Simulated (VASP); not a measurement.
# LaAsRuO: cell size against the level of theory, part 2 of 4

How much does the cell of LaAsRuO depend on the functional? The start is a computed cell from the Materials Project.

VASP 6.6.1, plane waves and PAW; the level of theory is named at each step.

Still holding for the runs below: This run has no spin polarisation, although Ru can carry a moment. The k-mesh is coarse for a metal.

So far. Step 2 (Relaxation with LDA): It ends with a largest force of 0.007 eV/Å and a pressure of 0.02 GPa. The conventional cell has a = 4.085 and c = 8.690 Å.

## Step 3: Relaxation with PBEsol

This step: PBEsol, no spin polarisation; plane waves and PAW (La, As, Ru_pv, O) (VASP 6.6.1).

PBEsol restores the gradient expansion of exchange and is tuned for the cells of solids.

Input file INCAR:

```
SYSTEM = LaAsRuO
PREC = Accurate
ENCUT = 560
EDIFF = 1E-06
NELM = 100
ISMEAR = -1
SIGMA = 0.05
LREAL = .FALSE.
ALGO = Normal
GGA = PS
NBANDS = 44
LASPH = .TRUE.
LORBIT = 11
LWAVE = .FALSE.
LCHARG = .FALSE.
KPAR = 8
IBRION = 2
NSW = 60
ISIF = 3
EDIFFG = -0.01
```

Input file POSCAR:

```
LaAsRuO
1.0
    4.1875720000      0.0000000000      0.0000000000
    0.0000000000      4.1875720000      0.0000000000
    0.0000000000      0.0000000000      9.1158540000
La As Ru O
2 2 2 2
Direct
    0.0000000000      0.5000000000      0.7898370000
    0.5000000000      0.0000000000      0.2101630000
    0.0000000000      0.5000000000      0.4451850000
    0.5000000000      0.0000000000      0.5548150000
    0.0000000000      0.0000000000      0.0000000000
    0.5000000000      0.5000000000      0.0000000000
    0.0000000000      0.0000000000      0.5000000000
    0.5000000000      0.5000000000      0.5000000000
```

Input file KPOINTS:

```
Automatic mesh
0
Gamma
6 6 3
0 0 0
```

Potentials, in the order of the species: La, As, Ru_pv and O (PBE family, release 64).

Started as:

```sh
$ mpirun -np 8 vasp_std
```

The log of the run:

```text
[banner, memory and clock lines left out]
running    8 mpi-ranks, on    1 nodes
 distrk:  each k-point on    1 cores,    8 groups
 distr:  one band on    1 cores,    1 groups

 POSCAR found type information on POSCAR LaAsRuO
 POSCAR found :  4 types and       8 ions
 [... a notice as in an earlier step ...]

 [... a notice as in an earlier step ...]

 LDA part: xc-table for (Slater+PW92), standard interpolation
 POSCAR, INCAR and KPOINTS ok, starting setup
 FFT: planning ... GRIDC
 FFT: planning ... GRID_SOFT
 FFT: planning ... GRID
 WAVECAR not read
 entering main loop
       N       E                     dE             d eps       ncg     rms          rms(c)
DAV:   1     0.960650571975E+03    0.96065E+03   -0.32887E+04  1928   0.244E+03
DAV:   2     0.145846061894E+03   -0.81480E+03   -0.78929E+03  2104   0.500E+02
DAV:   3    -0.165077960332E+02   -0.16235E+03   -0.15706E+03  2620   0.239E+02
DAV:   4    -0.523001066685E+02   -0.35792E+02   -0.33993E+02  3240   0.745E+01
DAV:   5    -0.572101014263E+02   -0.49100E+01   -0.48339E+01  3328   0.282E+01    0.133E+01
DAV:   6    -0.547139274047E+02    0.24962E+01   -0.78401E+01  2792   0.200E+01    0.118E+01
DAV:   7    -0.537373466826E+02    0.97658E+00   -0.27785E+01  2992   0.248E+01    0.753E+00
DAV:   8    -0.529002491151E+02    0.83710E+00   -0.79982E+00  3280   0.114E+01    0.294E+00
DAV:   9    -0.528675440382E+02    0.32705E-01   -0.81108E-01  3024   0.393E+00    0.102E+00
DAV:  10    -0.528464531823E+02    0.21091E-01   -0.15384E-01  3152   0.224E+00    0.324E-01
DAV:  11    -0.528475003702E+02   -0.10472E-02   -0.17978E-02  3176   0.630E-01    0.171E-01
DAV:  12    -0.528470534459E+02    0.44692E-03   -0.27064E-03  3048   0.293E-01    0.374E-02
DAV:  13    -0.528470594880E+02   -0.60421E-05   -0.43343E-04  3264   0.102E-01    0.166E-02
DAV:  14    -0.528470655818E+02   -0.60938E-05   -0.32902E-05  3360   0.354E-02    0.931E-03
DAV:  15    -0.528470672115E+02   -0.16297E-05   -0.70977E-06  2504   0.144E-02    0.387E-03
DAV:  16    -0.528470673130E+02   -0.10147E-06   -0.84813E-07  1248   0.930E-03
   1 F= -.52847067E+02 E0= -.52822719E+02  d E =-.528471E+02
 curvature:   0.00 expect dE= 0.000E+00 dE for cont linesearch  0.000E+00
 trial: gam= 0.00000 g(F)=  0.129E-01 g(S)=  0.330E+00 ort = 0.000E+00 (trialstep = 0.100E+01)
 search vector abs. value=  0.343E+00
 bond charge predicted
       N       E                     dE             d eps       ncg     rms          rms(c)
DAV:   1    -0.593326209520E+02   -0.64856E+01   -0.12133E+02  2440   0.705E+01    0.249E+01
DAV:   2    -0.631852213524E+02   -0.38526E+01   -0.13452E+02  2936   0.513E+01    0.198E+01
DAV:   3    -0.528811050895E+02    0.10304E+02   -0.65090E+01  3016   0.371E+01    0.443E+00
DAV:   4    -0.529203651692E+02   -0.39260E-01   -0.34285E+00  3048   0.117E+01    0.293E+00
DAV:   5    -0.529146510050E+02    0.57142E-02   -0.45893E-01  3196   0.368E+00    0.234E+00
DAV:   6    -0.529103410031E+02    0.43100E-02   -0.73444E-02  3240   0.147E+00    0.971E-01
DAV:   7    -0.529121434742E+02   -0.18025E-02   -0.18017E-02  3280   0.675E-01    0.360E-01
DAV:   8    -0.529129988011E+02   -0.85533E-03   -0.83925E-03  3336   0.394E-01    0.131E-01
DAV:   9    -0.529131755251E+02   -0.17672E-03   -0.15722E-03  3320   0.203E-01    0.533E-02
DAV:  10    -0.529132244160E+02   -0.48891E-04   -0.34872E-04  3060   0.951E-02    0.324E-02
DAV:  11    -0.529132530394E+02   -0.28623E-04   -0.20820E-04  3216   0.755E-02    0.118E-02
DAV:  12    -0.529132555666E+02   -0.25271E-05   -0.19833E-05  3140   0.240E-02    0.871E-03
DAV:  13    -0.529132562186E+02   -0.65197E-06   -0.15868E-05  2592   0.213E-02    0.218E-03
DAV:  14    -0.529132560232E+02    0.19536E-06   -0.10177E-06  1356   0.978E-03
   2 F= -.52913256E+02 E0= -.52893722E+02  d E =-.661887E-01
[... from here on, the cycles between the ionic steps are left out ...]
   3 F= -.52956601E+02 E0= -.52935433E+02  d E =-.109533E+00
   4 F= -.52974783E+02 E0= -.52953805E+02  d E =-.181818E-01
   5 F= -.52989216E+02 E0= -.52966305E+02  d E =-.326151E-01
   6 F= -.52991038E+02 E0= -.52968933E+02  d E =-.344372E-01
   7 F= -.52997397E+02 E0= -.52975881E+02  d E =-.635896E-02
   8 F= -.53001807E+02 E0= -.52980587E+02  d E =-.107695E-01
   9 F= -.52999931E+02 E0= -.52979337E+02  d E =0.187678E-02
  10 F= -.53003072E+02 E0= -.52982093E+02  d E =-.126419E-02
  11 F= -.53003073E+02 E0= -.52982098E+02  d E =-.126514E-02
  12 F= -.53002308E+02 E0= -.52981525E+02  d E =-.500206E-03
  13 F= -.53003070E+02 E0= -.52982112E+02  d E =-.126236E-02
  14 F= -.53003073E+02 E0= -.52982106E+02  d E =-.126559E-02
 curvature:  -0.16 expect dE=-0.350E-04 dE for cont linesearch -0.639E-06
 ZBRENT: accuracy reached
 trial: gam= 0.18211 g(F)=  0.826E-04 g(S)=  0.130E-03 ort =-0.152E-03 (trialstep = 0.154E+01)
 search vector abs. value=  0.355E-03
 bond charge predicted
       N       E                     dE             d eps       ncg     rms          rms(c)
DAV:   1    -0.530045879085E+02   -0.15146E-02   -0.84566E-02  2756   0.178E+00    0.277E-01
DAV:   2    -0.530072741663E+02   -0.26863E-02   -0.48090E-02  2912   0.973E-01    0.464E-01
DAV:   3    -0.530032684833E+02    0.40057E-02   -0.22156E-02  3136   0.605E-01    0.582E-02
DAV:   4    -0.530032851902E+02   -0.16707E-04   -0.82977E-04  2912   0.158E-01    0.301E-02
DAV:   5    -0.530032768610E+02    0.83292E-05   -0.11130E-04  3072   0.565E-02    0.194E-02
DAV:   6    -0.530032780019E+02   -0.11409E-05   -0.75361E-06  2140   0.180E-02    0.946E-03
DAV:   7    -0.530032785745E+02   -0.57257E-06   -0.26143E-06  1352   0.159E-02
  15 F= -.53003279E+02 E0= -.52982205E+02  d E =-.205582E-03
 trial-energy change:   -0.000206  1 .order   -0.000207   -0.000285   -0.000129
 step:   2.8266(harm=  2.8266)  dis= 0.00621  next Energy=   -53.003334 (dE=-0.261E-03)
 reached required accuracy - stopping structural energy minimisation
```

The job ended after 7.9 min (8 MPI ranks of Intel Xeon Platinum 8259CL at 2.50GHz (Skylake/Cascade Lake), shared host; peak memory 3.5 GiB).

From OUTCAR (step 3):

```text
 Found     20 irreducible k-points:

   NELECT =      72.0000    total number of electrons

 E-fermi :   7.9477

 k-point     1 :       0.0000    0.0000    0.0000
  band No.  band energies     occupation
    ...
     31       6.0423      2.00000
     32       6.9321      2.00000
     33       7.4980      1.99975
     34       7.5875      1.99851
     35       7.5875      1.99851
     36       8.3415      0.00076
     37       9.3828      0.00000
     38       9.7880      0.00000
     39       9.7880      0.00000
     40       9.8615      0.00000
    ...

 k-point     2 :       0.1667    0.0000    0.0000
  band No.  band energies     occupation
    ...
     31       6.2422      2.00000
     32       6.8548      2.00000
     33       7.2466      2.00000
     34       7.4048      1.99996
     35       7.9038      1.41229
     36       8.2697      0.00319
     37       8.8595      0.00000
     38       9.2167      0.00000
     39       9.3713      0.00000
     40       9.7075      0.00000
    ...

  Total        0.0726639      0.0726639     -0.0428632      0.0000000     -0.0000000      0.0000000
  in kB        0.7796076      0.7796076     -0.4598773      0.0000000     -0.0000000      0.0000000
  external PRESSURE =       0.3664459 kB  Pullay stress =       0.0000000 kB

  energy-cutoff  :      560.00
  volume of cell :      149.33
      direct lattice vectors                 reciprocal lattice vectors
     4.109576454  0.000000000  0.000000000     0.243334079  0.000000000  0.000000000
     0.000000000  4.109576454  0.000000000     0.000000000  0.243334079 -0.000000000
     0.000000000  0.000000000  8.842175223     0.000000000 -0.000000000  0.113094343

 POSITION                                       TOTAL-FORCE (eV/Angst)
 -----------------------------------------------------------------------------------
      0.00000      2.05479      6.98730        -0.000000     -0.000000     -0.005904
      2.05479      0.00000      1.85487        -0.000000      0.000000      0.005904
      4.10958      2.05479      3.83057        -0.000000     -0.000000     -0.009526
      2.05479      0.00000      5.01160        -0.000000      0.000000      0.009526
      0.00000      0.00000      0.00000        -0.000000      0.000000      0.000000
      2.05479      2.05479      0.00000        -0.000000     -0.000000      0.000000
      0.00000      0.00000      4.42109        -0.000000     -0.000000      0.000000
      2.05479      2.05479      4.42109         0.000000     -0.000000      0.000000
 -----------------------------------------------------------------------------------
    total drift:                                0.000000     -0.000000     -0.000000

  FREE ENERGIE OF THE ION-ELECTRON SYSTEM (eV)
  ---------------------------------------------------
  free  energy   TOTEN  =       -53.0032785745 eV

  energy  without entropy=      -52.9611309290  energy(sigma->0) =      -52.98220475

 total charge
# of ion       s       p       d       f       tot
--------------------------------------------------
    1        2.068   5.534   0.983   0.277   8.862
    2        2.068   5.534   0.983   0.277   8.862
    3        1.356   1.191   0.087   0.000   2.634
    4        1.356   1.191   0.087   0.000   2.634
    5        0.376   6.081   6.285   0.000  12.742
    6        0.376   6.081   6.285   0.000  12.742
    7        1.616   3.293   0.000   0.000   4.909
    8        1.616   3.293   0.000   0.000   4.909
--------------------------------------------------
tot         10.831  32.198  14.710   0.554  58.292

[... 9 parts as in an earlier step ...]

[... 5 further parts left out ...]
```

The PAW data sets were made with PBE, which is usual practice but a small mismatch for other functionals.

Relaxation path:

| step | energy less that of the first step (eV) | largest force (eV/Å) | pressure (GPa) | volume (Å³) |
| --- | --- | --- | --- | --- |
| 1 | 0.0000 | 0.3462 | -4.26 | 159.85 |
| 2 | -0.0662 | 0.6093 | 3.19 | 147.87 |
| 3 | -0.1095 | 0.4082 | 0.05 | 152.33 |
| 4 | -0.1277 | 0.3169 | 0.01 | 151.77 |
| 5 | -0.1421 | 0.2614 | 0.03 | 150.09 |
| 6 | -0.1440 | 0.1873 | 0.03 | 150.50 |
| 7 | -0.1503 | 0.1298 | -0.18 | 150.41 |
| 8 | -0.1547 | 0.0337 | -0.46 | 150.28 |
| 9 | -0.1529 | 0.0555 | 0.78 | 148.19 |
| 10 | -0.1560 | 0.0247 | 0.02 | 149.48 |
| 11 | -0.1560 | 0.0249 | 0.01 | 149.46 |
| 12 | -0.1552 | 0.0349 | 0.40 | 148.82 |
| 13 | -0.1560 | 0.0252 | 0.07 | 149.42 |
| 14 | -0.1560 | 0.0257 | 0.06 | 149.44 |
| 15 | -0.1562 | 0.0095 | 0.04 | 149.33 |

```csv
"conventional cell, symmetrised",before,after,change
a (Å),4.188,4.110,-1.9 %
b (Å),4.188,4.110,-1.9 %
c (Å),9.116,8.842,-3.0 %
volume (Å³/atom),19.98,18.67,-6.6 %
```

The atoms that moved most (Å, as changes of fractional coordinates times the final cell):

```
atom     dx     dy      dz  length
 As4  0.000  0.000   0.106   0.106
 As3  0.000  0.000  -0.106   0.106
```

The relaxed structure:

```cif
data_structure
_symmetry_space_group_name_H-M 'P 1'
_symmetry_Int_Tables_number 1
_cell_length_a 4.1096
_cell_length_b 4.1096
_cell_length_c 8.8422
_cell_angle_alpha 90.000
_cell_angle_beta 90.000
_cell_angle_gamma 90.000
_cell_volume 149.33
loop_
_atom_site_label
_atom_site_type_symbol
_atom_site_fract_x
_atom_site_fract_y
_atom_site_fract_z
_atom_site_occupancy
La1 La 0.00000 0.50000 0.79022 1
La2 La 0.50000 0.00000 0.20978 1
As3 As 0.00000 0.50000 0.43322 1
As4 As 0.50000 0.00000 0.56678 1
Ru5 Ru 0.00000 0.00000 0.00000 1
Ru6 Ru 0.50000 0.50000 0.00000 1
O7 O 0.00000 0.00000 0.50000 1
O8 O 0.50000 0.50000 0.50000 1
```

This step gave:

- free energy (TOTEN): -53.0033 eV
- energy at zero smearing: -52.9822 eV
- Fermi energy: 7.948 eV
- pressure: 0.03664 GPa
- SCF cycles over all ionic steps: 139

It ends at 18.67 Å³/atom, -6.6 % from the start, with 0.04 GPa left. The conventional cell has a = 4.110 and c = 8.842 Å.

## Step 4: Relaxation with PBE

This step: PBE, no spin polarisation; plane waves and PAW (La, As, Ru_pv, O) (VASP 6.6.1).

PBE, the usual starting point, adds the gradient of the density.

Changes to INCAR since step 3:

```diff
@@ -9,3 +9,3 @@
 ALGO = Normal
-GGA = PS
+GGA = PE
 NBANDS = 44
```

POSCAR is that of step 3.

KPOINTS is that of step 3.

Started as:

```sh
$ mpirun -np 8 vasp_std
```

The log of the run:

```text
[banner, memory and clock lines left out]
running    8 mpi-ranks, on    1 nodes
[...]
[... a notice as in an earlier step ...]

 LDA part: xc-table for (Slater+PW92), standard interpolation
 POSCAR, INCAR and KPOINTS ok, starting setup
[...]
entering main loop
       N       E                     dE             d eps       ncg     rms          rms(c)
DAV:   1     0.968341481693E+03    0.96834E+03   -0.32935E+04  1928   0.244E+03
DAV:   2     0.151431012991E+03   -0.81691E+03   -0.79119E+03  2096   0.501E+02
DAV:   3    -0.123275562897E+02   -0.16376E+03   -0.15843E+03  2604   0.240E+02
DAV:   4    -0.481881280258E+02   -0.35861E+02   -0.34109E+02  3228   0.753E+01
[...]
DAV:  14    -0.488405266760E+02   -0.12435E-04   -0.75932E-05  3288   0.493E-02    0.125E-02
DAV:  15    -0.488405272369E+02   -0.56090E-06   -0.20802E-05  3272   0.226E-02    0.370E-03
DAV:  16    -0.488405269145E+02    0.32240E-06   -0.19336E-06  1624   0.994E-03
   1 F= -.48840527E+02 E0= -.48816824E+02  d E =-.488405E+02
[... from here on, the cycles between the ionic steps are left out ...]
   2 F= -.48846569E+02 E0= -.48823040E+02  d E =-.604210E-02
   3 F= -.48850892E+02 E0= -.48827671E+02  d E =-.103652E-01
   4 F= -.48851793E+02 E0= -.48829287E+02  d E =-.901045E-03
   5 F= -.48852666E+02 E0= -.48829858E+02  d E =-.177351E-02
   6 F= -.48853334E+02 E0= -.48830293E+02  d E =-.668788E-03
   7 F= -.48853949E+02 E0= -.48830340E+02  d E =-.128309E-02
   8 F= -.48853951E+02 E0= -.48830312E+02  d E =-.128496E-02
   9 F= -.48854062E+02 E0= -.48830426E+02  d E =-.111250E-03
 trial-energy change:   -0.000111  1 .order   -0.000113   -0.000177   -0.000050
 step:   2.4383(harm=  2.4383)  dis= 0.00230  next Energy=   -48.854074 (dE=-0.123E-03)
 reached required accuracy - stopping structural energy minimisation
```

The job ended after 4.4 min (8 MPI ranks; peak memory 3.3 GiB).

OUTCAR, selected parts (step 4):

```text
  Total       -0.0132312     -0.0132312     -0.0466800      0.0000000     -0.0000000      0.0000000
  in kB       -0.1335673     -0.1335673     -0.4712272      0.0000000     -0.0000000      0.0000000
  external PRESSURE =      -0.2461206 kB  Pullay stress =       0.0000000 kB

 POSITION                                       TOTAL-FORCE (eV/Angst)
 -----------------------------------------------------------------------------------
      0.00000      2.09079      7.17709         0.000000      0.000000      0.002908
      2.09079      0.00000      1.89963         0.000000     -0.000000     -0.002908
      0.00000      2.09079      3.98879         0.000000     -0.000000     -0.004613
      2.09079      0.00000      5.08793         0.000000      0.000000      0.004613
      0.00000      0.00000      0.00000         0.000000     -0.000000      0.000000
      2.09079      2.09079     -0.00000         0.000000      0.000000      0.000000
      0.00000      0.00000      4.53836         0.000000     -0.000000      0.000000
      2.09079      2.09079      4.53836         0.000000      0.000000      0.000000
 -----------------------------------------------------------------------------------
    total drift:                                0.000000     -0.000000     -0.000000

  FREE ENERGIE OF THE ION-ELECTRON SYSTEM (eV)
  ---------------------------------------------------
  free  energy   TOTEN  =       -48.8540618233 eV

  energy  without entropy=      -48.8067900187  energy(sigma->0) =      -48.83042592

[... 2 parts as in an earlier step ...]

[... 2 further parts left out ...]
[key lines of the parts left out:]
E-fermi :   7.3900
```

The steps of the relaxation:

| step | energy less that of the first step (eV) | largest force (eV/Å) | pressure (GPa) | volume (Å³) |
| --- | --- | --- | --- | --- |
| 1 | 0.0000 | 0.2384 | 0.03 | 159.85 |
| 2 | -0.0060 | 0.1628 | -0.15 | 159.94 |
| 3 | -0.0104 | 0.0370 | -0.49 | 160.13 |
| 4 | -0.0113 | 0.1088 | 0.35 | 158.34 |
| 5 | -0.0121 | 0.0785 | 0.01 | 159.07 |
| 6 | -0.0128 | 0.0511 | 0.00 | 158.97 |
| 7 | -0.0134 | 0.0132 | 0.01 | 158.76 |
| 8 | -0.0134 | 0.0126 | 0.00 | 158.75 |
| 9 | -0.0135 | 0.0046 | -0.02 | 158.71 |

| conventional cell, symmetrised | before | after | change |
| --- | --- | --- | --- |
| a (Å) | 4.188 | 4.182 | -0.1 % |
| b (Å) | 4.188 | 4.182 | -0.1 % |
| c (Å) | 9.116 | 9.077 | -0.4 % |
| volume (Å³/atom) | 19.98 | 19.84 | -0.7 % |

The atoms that moved most (Å, as changes of fractional coordinates times the final cell):

| atom | dx | dy | dz | length |
| --- | --- | --- | --- | --- |
| As4 | 0.000 | 0.000 | 0.052 | 0.052 |
| As3 | 0.000 | 0.000 | -0.052 | 0.052 |
| La2 | 0.000 | 0.000 | -0.008 | 0.008 |
| La1 | 0.000 | 0.000 | 0.008 | 0.008 |

The relaxed structure:

```xyz
8
Lattice="4.1816 0.0000 0.0000 0.0000 4.1816 0.0000 0.0000 0.0000 9.0767" Properties=species:S:1:pos:R:3 pbc="T T T"
La    0.0000    2.0908    7.1771
La    2.0908    0.0000    1.8996
As    0.0000    2.0908    3.9888
As    2.0908    0.0000    5.0879
Ru    0.0000    0.0000    0.0000
Ru    2.0908    2.0908    0.0000
O     0.0000    0.0000    4.5384
O     2.0908    2.0908    4.5384
```

It ends at 19.84 Å³/atom, -0.7 % from the start, with -0.02 GPa left. The conventional cell has a = 4.182 and c = 9.077 Å.

(Continued in part 3 of 4.)

[Lines on the potential files, build, host, timing and source positions are cut from VASP's logs without a mark.]

[Logs are printed without paths, hosts, clocks, repeated set-up lines and the standing remarks that a program may print on its own settings, such as how far it seeks lower states.]

[Hosts, paths, dates, database ids (printed as entryN), source tags and the programs' standing remarks are cut or masked in the printed files.]

[A measured line is paired with the nearest computed mode of its activity, which favours agreement.]

[In band tables of VASP the shares of atoms and orbitals are scaled to a sum of 1 inside the atoms' spheres.]
